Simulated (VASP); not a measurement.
# Si16C16O (a cell with a defect) (O interstitial hop between voids) in VASP: further runs, part 2 of 2

VASP 6.6.1. Earlier steps stand in the parts before.

## 3. Single point, PBE

The input, INCAR:

```
SYSTEM = Si16C16O
PREC = Accurate ; ENCUT = 520
EDIFF = 1E-6 ; ISMEAR = -1
SIGMA = 0.01 ; LREAL = Auto
LASPH = .TRUE. ; NELM = 120
ALGO = Normal ; ISIF = 2
LWAVE = .FALSE. ; LCHARG = .FALSE.
GGA = PE ; NBANDS = 89
NELECT = 136.0 ; GGA_COMPAT = .FALSE.
```

The input, KPOINTS:

```
regular mesh
0
G
  1 1 1
  0 0 0
```

The input, POSCAR:

```
Si16C16O
1.0
   -4.3797050000      4.3797050000     -4.3797050000
    4.3797050000      4.3797050000      4.3797050000
    4.3797050000     -4.3797050000     -4.3797050000
Si C O
16 16 1
Direct
   -0.0000960030     -0.0030119108      0.7463258152
   -0.0001040342      0.2490880222      0.4874418261
   -0.0001131682      0.4865319971      0.2500135855
   -0.0000943727      0.7454607268     -0.0021366187
    0.2520503411     -0.0024477588      0.5021363956
    0.2373231047      0.2490987392      0.2499998182
    0.2520517518      0.5012652850     -0.0015053953
    0.2514188321      0.7527738454      0.7536616419
    0.4962561536     -0.0030293052      0.2500195444
    0.4962213136      0.2490886660     -0.0021197607
    0.5035559448      0.5006151112      0.7536700744
    0.5035791035      0.7527628255      0.5015488692
    0.7624641830      0.0116721675      0.0125683659
    0.7477550099      0.2491188515      0.7463480416
    0.7483789601      0.5012513968      0.5021400466
    0.7477556274      0.7454107282      0.2499894863
   -0.0001050081     -0.0164761085     -0.0156103843
   -0.0000987904      0.2491229682      0.7496179044
   -0.0001075797      0.5146943654      0.5156131293
   -0.0000973652      0.7487024732      0.2500046384
    0.2499000893     -0.0008973513      0.7500024684
    0.2655056899      0.2490752089      0.5155975831
    0.2654998168      0.5147114897      0.2500110123
    0.2499079030      0.7491294895      0.0000076173
    0.4999269268     -0.0009050873      0.5000128526
    0.4994975462      0.2491048384      0.2500183797
    0.4998931765      0.4990828973     -0.0000052052
    0.5002859915      0.7494883748      0.7504022355
    0.7342874570     -0.0165287670      0.2499861897
    0.7342886412      0.2491105507     -0.0155897055
    0.7499004276      0.4991217623      0.7500093930
    0.7499085251      0.7491136020      0.4999996766
   -0.0001052011      0.2491064893      0.2500257804
```

Potentials or basis: VASP PAW PBE potentials, release 64 (Si, C, O).

On the command line:

```sh
$ cat potpaw_PBE.64/Si/POTCAR potpaw_PBE.64/C/POTCAR potpaw_PBE.64/O/POTCAR > POTCAR
$ mpirun -np 1 vasp_gam > vasp.out
```

OUTCAR:

```text
SYSTEM = Si16C16O
   PREC = Accurate
   ENCUT = 520
   EDIFF = 1E-6
   ISMEAR = -1
   LREAL = Auto
   LASPH = .TRUE.
   NELM = 120
   ISIF = 2
   GGA = PE
   NELECT = 136.0

 ion  position               nearest neighbor table
   1  1.000  0.997  0.746-  17 1.84  32 1.88  21 1.88  18 1.90   8 3.07  15 3.07  10 3.07  12 3.07
                             5 3.07  16 3.07   4 3.12   6 3.12  13 3.12   7 3.12  14 3.12
   2  1.000  0.249  0.487-  33 1.80  19 1.95  29 1.95  22 1.95  18 1.99   6 2.94   3 2.94  13 2.94
                             9 3.12  11 3.12  16 3.12  15 3.12   8 3.12   5 3.12
   3  1.000  0.487  0.250-  33 1.80  30 1.95  19 1.95  23 1.95  20 1.99  13 2.94   6 2.94   2 2.94
                            15 3.12   8 3.12  10 3.12  14 3.12   7 3.12  12 3.12
   4  1.000  0.745  0.998-  17 1.84  24 1.88  31 1.88  20 1.90   8 3.07  15 3.07   7 3.07  14 3.07
                            11 3.07   9 3.07   1 3.12   6 3.12  13 3.12   5 3.12  16 3.12
   5  0.252  0.998  0.502-  22 1.84  21 1.88  25 1.88  20 1.90  14 3.07  10 3.07   8 3.07  12 3.07
                             9 3.07   1 3.07  11 3.12   6 3.12   2 3.12   4 3.12  16 3.12
   6  0.237  0.249  0.250-  33 1.80  17 1.95  22 1.95  23 1.95  26 1.99  13 2.94   2 2.94   3 2.94
                             4 3.12  12 3.12  11 3.12   7 3.12   1 3.12   5 3.12
[... 345 lines left out ...]
     79      13.5928      0.00000
     80      13.6432      0.00000
 [bands above 80 left out]

------------------------ aborting loop because EDIFF is reached ----------------------------------------

  FORCE on cell =-STRESS in cart. coord.  units (eV):
  Direction    XX          YY          ZZ          XY          YZ          ZX
  --------------------------------------------------------------------------------------
  -------------------------------------------------------------------------------------
  Total       38.9512458     38.9521785     38.9459578      0.0046939      0.0079188     -0.0002016
  in kB      185.7108879    185.7153347    185.6856756      0.0223797      0.0377552     -0.0009612
  external PRESSURE =     185.7039661 kB  Pullay stress =       0.0000000 kB

 VOLUME and BASIS-vectors are now :
 -----------------------------------------------------------------------------
  energy-cutoff  :      520.00
  volume of cell :      336.04
      direct lattice vectors                 reciprocal lattice vectors
    -4.379705000  4.379705000 -4.379705000     0.000000000  0.114162940 -0.114162940
     4.379705000  4.379705000  4.379705000     0.114162940  0.114162940  0.000000000
     4.379705000 -4.379705000 -4.379705000     0.114162940  0.000000000 -0.114162940

 POSITION                                       TOTAL-FORCE (eV/Angst)
 -----------------------------------------------------------------------------------
      3.25592      5.47711     -3.28146         0.003956     -0.004682     -0.004250
     -1.15347      3.33533     -5.42317         0.013094     -0.009099     -0.010090
     -1.15336      5.41509     -3.34333         0.009758      0.012831      0.010603
      3.25595      3.27384     -5.48474         0.002890      0.004415      0.005157
      5.46429      3.27368      1.06587         0.006982      0.006330      0.003325
      1.14650      1.03546     -1.04335        -0.008565      0.012749     -0.009913
[... 25 lines left out ...]
      2.18637      4.37542     -2.19333        -0.005500     -0.005819     -0.005686
     -2.19319      4.37522     -4.38327         0.002103      0.004356      0.003486
 -----------------------------------------------------------------------------------
    total drift:                               -0.036724     -0.034969     -0.037230

  FREE ENERGIE OF THE ION-ELECTRON SYSTEM (eV)
  ---------------------------------------------------
  free  energy   TOTEN  =      -221.9220713526 eV

  energy  without entropy=     -221.9220713526  energy(sigma->0) =     -221.92207135
```

OSZICAR:

```text
N       E                     dE             d eps       ncg     rms          rms(c)
DAV:   1     0.972796180378E+03    0.97280E+03   -0.71559E+04   178   0.146E+03
DAV:   2    -0.134272028347E+03   -0.11071E+04   -0.10210E+04   259   0.295E+02
DAV:   3    -0.252954681631E+03   -0.11868E+03   -0.11741E+03   212   0.938E+01
DAV:   4    -0.256458616639E+03   -0.35039E+01   -0.34949E+01   220   0.176E+01
DAV:   5    -0.256528837725E+03   -0.70221E-01   -0.70160E-01   204   0.261E+00    0.371E+01
DAV:   6    -0.222884581856E+03    0.33644E+02   -0.11490E+02   196   0.264E+01    0.164E+01
DAV:   7    -0.222070263125E+03    0.81432E+00   -0.95449E+00   228   0.819E+00    0.732E+00
DAV:   8    -0.221928567636E+03    0.14170E+00   -0.76071E-01   204   0.301E+00    0.222E+00
DAV:   9    -0.221918749030E+03    0.98186E-02   -0.12772E-01   204   0.124E+00    0.535E-01
DAV:  10    -0.221922668850E+03   -0.39198E-02   -0.81544E-02   196   0.898E-01    0.329E-01
DAV:  11    -0.221921287072E+03    0.13818E-02   -0.11028E-02   212   0.385E-01    0.195E-01
DAV:  12    -0.221922184330E+03   -0.89726E-03   -0.69668E-03   188   0.250E-01    0.947E-02
DAV:  13    -0.221922075086E+03    0.10924E-03   -0.75365E-04   212   0.100E-01    0.411E-02
DAV:  14    -0.221922071233E+03    0.38525E-05   -0.45043E-04   188   0.621E-02    0.160E-02
DAV:  15    -0.221922071782E+03   -0.54906E-06   -0.27501E-05   196   0.166E-02    0.121E-02
DAV:  16    -0.221922071353E+03    0.42962E-06   -0.52094E-06   180   0.665E-03
   1 F= -.22192207E+03 E0= -.22192207E+03  d E =-.765175E-13
```

Wall time 70 s (1 thread of Intel Xeon Platinum 8259CL at 2.50GHz (Skylake/Cascade Lake), shared host); peak memory 0.39 GiB.

Results:

| Quantity | Value |
| --- | --- |
| Free energy | -221.9221 eV |
| Largest force | 0.019 eV/Å |

Forces on the atoms (eV/Å):
```
Si   0.004 -0.005 -0.004
Si   0.013 -0.009 -0.010
Si   0.010  0.013  0.011
Si   0.003  0.004  0.005
Si   0.007  0.006  0.003
Si  -0.009  0.013 -0.010
Si   0.007 -0.002 -0.002
Si  -0.001 -0.005  0.006
Si  -0.003  0.003 -0.001
Si  -0.004  0.009  0.000
Si  -0.004 -0.002  0.005
Si  -0.004 -0.001  0.009
Si  -0.010 -0.010  0.013
Si   0.006 -0.003 -0.002
Si   0.001  0.006 -0.004
Si   0.007  0.004  0.006
C   -0.009  0.002  0.002
C   -0.006 -0.002 -0.001
C    0.015  0.005  0.003
C   -0.007 -0.007 -0.006
C   -0.005 -0.005 -0.004
C    0.005  0.004 -0.007
C    0.004  0.014  0.004
C   -0.005 -0.006 -0.006
C   -0.004 -0.006 -0.004
C   -0.002 -0.008 -0.002
C   -0.003 -0.006 -0.005
C   -0.001 -0.003 -0.007
C    0.002 -0.001  0.000
C    0.003  0.004  0.014
C   -0.005 -0.005 -0.005
C   -0.005 -0.006 -0.006
O    0.002  0.004  0.003
```

Caveat: the k points lie up to 1.01 Å⁻¹ apart; the cell carries a net charge on a neutralising background, which shifts energy and pressure; the cell is charged against a uniform background, so pressure and absolute levels hang on convention.

## 4. Single point, PBE

The input, INCAR:

```
SYSTEM = Si16C16O
PREC = Accurate
ENCUT = 520
EDIFF = 1E-6
ISMEAR = -1
SIGMA = 0.01
LREAL = Auto
LASPH = .TRUE.
NELM = 120
ALGO = Normal
ISIF = 2
LWAVE = .FALSE.
LCHARG = .FALSE.
GGA = PE
NBANDS = 89
NELECT = 136.0
GGA_COMPAT = .FALSE.
```

KPOINTS is that of step 3.

The input, POSCAR:

```
Si16C16O
1.0
   -4.3797050000      4.3797050000     -4.3797050000
    4.3797050000      4.3797050000      4.3797050000
    4.3797050000     -4.3797050000     -4.3797050000
Si C O
16 16 1
Direct
   -0.0002986503     -0.0038501452      0.7476516112
   -0.0003075550      0.2477107476      0.4961213141
   -0.0002954537      0.4998092337      0.2372292198
   -0.0003176013      0.7372493125     -0.0002218186
    0.2512382683      0.0034748916      0.5034296830
    0.2518340847      0.2482698036      0.2518999567
    0.2371659735      0.4998298972     -0.0002101740
    0.2518284907      0.7519437953      0.7482530216
    0.5033627836      0.0034873353      0.2513226347
    0.4960403726      0.2476907691     -0.0002127997
    0.4960226773      0.4998022698      0.7476525245
    0.5033485132      0.7513654458      0.5034457800
    0.7475938448     -0.0038488894     -0.0002120006
    0.7622638968      0.2623599078      0.7623415276
    0.7475943014      0.4998272715      0.4961319313
    0.7481490192      0.7519368314      0.2519093181
   -0.0002887181     -0.0006987914     -0.0002255860
   -0.0002898597      0.2342045868      0.7341787860
   -0.0002886039      0.4998427976      0.4993066885
   -0.0003190854      0.7654082866      0.2653827141
    0.2497108824     -0.0001814049      0.7497793801
    0.2496772043      0.2498014136      0.4997587737
    0.2653095357      0.4998054663      0.2653927605
    0.2653064533      0.7654407089     -0.0002090323
    0.5001898530      0.0003191996      0.5002736486
    0.4997197300      0.2498294976      0.2497854308
    0.4991886440      0.4998130011     -0.0002211336
    0.4997070579      0.7498197938      0.7497890840
    0.7497108824     -0.0001730710      0.2497895406
    0.7341018402      0.2342020753     -0.0002241019
    0.7340798067      0.4997980458      0.7341757036
    0.7496950137      0.7498245886      0.4997919951
   -0.0002734202      0.4998232758     -0.0002185079
```

On the command line:

```sh
$ cat potpaw_PBE.64/Si/POTCAR potpaw_PBE.64/C/POTCAR potpaw_PBE.64/O/POTCAR > POTCAR
$ mpirun -np 1 vasp_gam > vasp.out
```

It took 75 s on 1 thread of Intel Xeon Platinum 8259CL at 2.50GHz (Skylake/Cascade Lake), shared host; peak memory 0.39 GiB.

It converged, with:

```
Free energy   : -221.9219 eV
Largest force : 0.011 eV/Å
```

Forces in eV/Å, atoms in the order of the input:
```
Si  -0.001  0.006  0.003
Si  -0.003 -0.005 -0.009
Si   0.006 -0.005 -0.006
Si   0.006  0.008  0.004
Si   0.003 -0.006  0.005
Si   0.006  0.005 -0.002
Si  -0.006  0.005 -0.006
Si   0.006  0.003 -0.006
Si  -0.005  0.002  0.004
Si  -0.006  0.000 -0.005
Si  -0.005  0.006  0.002
Si  -0.006 -0.005 -0.004
Si   0.005 -0.001  0.005
Si  -0.006 -0.005  0.007
Si   0.007 -0.006  0.002
Si   0.002  0.007 -0.006
C    0.005  0.003  0.007
C   -0.009  0.002  0.000
C    0.003 -0.006 -0.003
C    0.008  0.001 -0.002
C   -0.001 -0.002  0.003
C    0.000 -0.001  0.002
C    0.002  0.001 -0.009
C    0.000  0.010 -0.001
C   -0.005 -0.005  0.005
C    0.000 -0.002  0.002
C   -0.005  0.004 -0.004
C   -0.001 -0.003  0.002
C    0.000 -0.003  0.004
C    0.001 -0.007 -0.001
C   -0.002  0.001  0.006
C   -0.001 -0.003  0.003
O    0.002  0.000 -0.002
```

Levels at points of the mesh, in eV from the Fermi level:
```
           k point  band 66  band 67  band 68  band 69  band 70  band 71
(0.00, 0.00, 0.00)    -0.30    -0.30    -0.30     0.83     0.83     2.19
```

Caveat: the k points lie up to 1.01 Å⁻¹ apart; the cell carries a net charge on a neutralising background, which shifts energy and pressure; the cell is charged against a uniform background, so pressure and absolute levels hang on convention.

## 5. Single point, PBE

The input, INCAR:

```
SYSTEM = Si16C16O
PREC = Accurate
ENCUT = 520
EDIFF = 1E-6
ISMEAR = -1
SIGMA = 0.01
LREAL = Auto
LASPH = .True.
NELM = 120
ALGO = Normal
ISIF = 2
LWAVE = .False.
LCHARG = .True.
GGA = PE
LELF = .True.
LVHAR = .True.
NELECT = 136.0
NBANDS = 89
GGA_COMPAT = .False.
```

The input, KPOINTS:

```
Automatic mesh
0
Gamma
  1 1 1
  0 0 0
```

The input, POSCAR:

```
Si16C16O
1.0
   -4.3797050000      4.3797050000     -4.3797050000
    4.3797050000      4.3797050000      4.3797050000
    4.3797050000     -4.3797050000     -4.3797050000
Si C O
16 16 1
Direct
   -0.0002989927      0.0003884965      0.7434361447
   -0.0003069841      0.2524884667      0.4845521559
   -0.0003161172      0.4899323128      0.2471238360
   -0.0002973945      0.7488610534     -0.0050263659
    0.2518473276      0.0009525756      0.4992466388
    0.2371200800      0.2524990838      0.2471101364
    0.2518486976      0.5046656110     -0.0043951590
    0.2512158924      0.7561742172      0.7507719127
    0.4960531588      0.0003710296      0.2471297724
    0.4960182250      0.2524890375     -0.0050094698
    0.5033529656      0.5040154531      0.7507803608
    0.5033760265      0.7561631434      0.4986591563
    0.7622611569      0.0150725905      0.0096786199
    0.7475520612      0.2525191765      0.7434582923
    0.7481759616      0.5046517973      0.4992502920
    0.7475525178      0.7488110501      0.2470997476
   -0.0003080116     -0.0130757665     -0.0185001045
   -0.0003017327      0.2525234005      0.7467282614
   -0.0003106374      0.5180947119      0.5127234597
   -0.0003004769      0.7521027101      0.2471148171
    0.2496970686      0.0025029083      0.7471127622
    0.2653026859      0.2524755663      0.5127078194
    0.2652967494      0.5181118363      0.2471213244
    0.2497048317      0.7525297937     -0.0028821576
    0.4997238398      0.0024952594      0.4971230939
    0.4992944730      0.2525051345      0.2471286308
    0.4996901618      0.5024832723     -0.0028949438
    0.5000829965      0.7528887220      0.7475125608
    0.7340844874     -0.0131283956      0.2470965510
    0.7340856291      0.2525108426     -0.0184794410
    0.7496974111      0.5025220877      0.7471197261
    0.7497055167      0.7525139250      0.4971099652
   -0.0003081258      0.2525068469      0.2471360514
```

Potentials or basis: VASP PAW PBE potentials, release 64 (Si, C, O).

On the command line:

```sh
$ cat potpaw_PBE.64/Si/POTCAR potpaw_PBE.64/C/POTCAR potpaw_PBE.64/O/POTCAR > POTCAR
$ mpirun -np 1 vasp_gam > vasp.out
```

OUTCAR:

```text
SYSTEM = Si16C16O
   PREC = Accurate
   ENCUT = 520
   EDIFF = 1E-6
   ISMEAR = -1
   LREAL = Auto
   LASPH = .True.
   NELM = 120
   ISIF = 2
   GGA = PE
   NELECT = 136.0

 ion  position               nearest neighbor table
   1  1.000  0.000  0.743-  17 1.84  32 1.88  21 1.88  18 1.90   8 3.07  15 3.07  10 3.07  12 3.07
                             5 3.07  16 3.07   4 3.12   6 3.12  13 3.12   7 3.12  14 3.12
   2  1.000  0.252  0.485-  33 1.80  19 1.95  29 1.95  22 1.95  18 1.99   6 2.94   3 2.94  13 2.94
                             9 3.12  11 3.12  16 3.12  15 3.12   8 3.12   5 3.12
   3  1.000  0.490  0.247-  33 1.80  30 1.95  19 1.95  23 1.95  20 1.99  13 2.94   6 2.94   2 2.94
[... 364 lines left out ...]
  external PRESSURE =     185.7497017 kB  Pullay stress =       0.0000000 kB

 VOLUME and BASIS-vectors are now :
 -----------------------------------------------------------------------------
  energy-cutoff  :      520.00
  volume of cell :      336.04
      direct lattice vectors                 reciprocal lattice vectors
    -4.379705000  4.379705000 -4.379705000     0.000000000  0.114162940 -0.114162940
     4.379705000  4.379705000  4.379705000     0.114162940  0.114162940  0.000000000
     4.379705000 -4.379705000 -4.379705000     0.114162940  0.000000000 -0.114162940

 POSITION                                       TOTAL-FORCE (eV/Angst)
 -----------------------------------------------------------------------------------
     -1.12066      1.12407     -7.63273        -0.002997     -0.004315     -0.002796
     -1.15034      3.36199     -5.39473         0.004200     -0.007361     -0.007338
     -1.15023      5.44175     -3.31489         0.012228      0.015327      0.012869
      3.25908      3.30050     -5.45630         0.000018      0.007261      0.007921
      1.08771     -1.07936     -3.28540         0.008167      0.004110      0.003005
      1.14962      1.06212     -1.01491        -0.012331      0.013272     -0.007735
[... 25 lines left out ...]
      2.18950      4.40208     -2.16490        -0.000396     -0.002745     -0.004708
     -2.19007      4.40188     -4.35483        -0.000935      0.007188      0.008904
 -----------------------------------------------------------------------------------
    total drift:                                0.007845     -0.116557     -0.140606

  FREE ENERGIE OF THE ION-ELECTRON SYSTEM (eV)
  ---------------------------------------------------
  free  energy   TOTEN  =      -221.9197820843 eV

  energy  without entropy=     -221.9197820843  energy(sigma->0) =     -221.91978208
```

stdout:

```text
POSCAR found type information on POSCAR SiC O
 POSCAR found :  3 types and      33 ions
 scaLAPACK will be used
 LDA part: xc-table for (Slater+PW92), standard interpolation
 POSCAR, INCAR and KPOINTS ok, starting setup
 FFT: planning ... GRIDC
 FFT: planning ... GRID_SOFT
 FFT: planning ... GRID
 WAVECAR not read
 entering main loop
 the old and the new charge density differ
 old charge density:   134.00000 new  136.00000
    0.371E+01
```

It took 79 s on 1 thread of Intel Xeon Platinum 8259CL at 2.50GHz (Skylake/Cascade Lake), shared host; peak memory 0.39 GiB.

What came out:

| Property | Result |
| --- | --- |
| Free energy | -221.9198 eV |
| Largest force | 0.023 eV/Å |

Forces on the atoms (eV/Å):
```
Si  -0.003 -0.004 -0.003
Si   0.004 -0.007 -0.007
Si   0.012  0.015  0.013
Si   0.000  0.007  0.008
Si   0.008  0.004  0.003
Si  -0.012  0.013 -0.008
Si   0.004  0.003  0.001
Si   0.001 -0.004  0.007
Si  -0.005  0.000 -0.004
Si  -0.005  0.012  0.007
Si  -0.005 -0.006  0.003
Si  -0.006  0.005  0.013
Si  -0.012 -0.009  0.014
Si   0.004  0.000  0.003
Si   0.003  0.006 -0.003
Si   0.008  0.003  0.003
C   -0.012 -0.004 -0.005
C    0.000 -0.002 -0.003
C    0.011 -0.003 -0.003
C   -0.001 -0.004 -0.003
C    0.000 -0.002 -0.003
C   -0.001  0.001 -0.010
C    0.001  0.005 -0.007
C    0.000 -0.003 -0.005
C    0.002 -0.003 -0.003
C    0.002 -0.004 -0.003
C    0.002 -0.003 -0.004
C    0.000 -0.003 -0.003
C    0.001 -0.009 -0.001
C   -0.001 -0.006  0.003
C    0.000 -0.002 -0.004
C    0.000 -0.003 -0.005
O   -0.001  0.007  0.009
```

Levels at points of the mesh, in eV from the Fermi level:
```tsv
k point	band 65	band 66	band 67	band 68	band 69	band 70	band 71	band 72
(0.00, 0.00, 0.00)	-0.64	-0.31	-0.31	-0.31	0.82	0.82	2.18	3.45
```

Caveat: the k points lie up to 1.01 Å⁻¹ apart; the cell carries a net charge on a neutralising background, which shifts energy and pressure; the cell is charged against a uniform background, so pressure and absolute levels hang on convention.
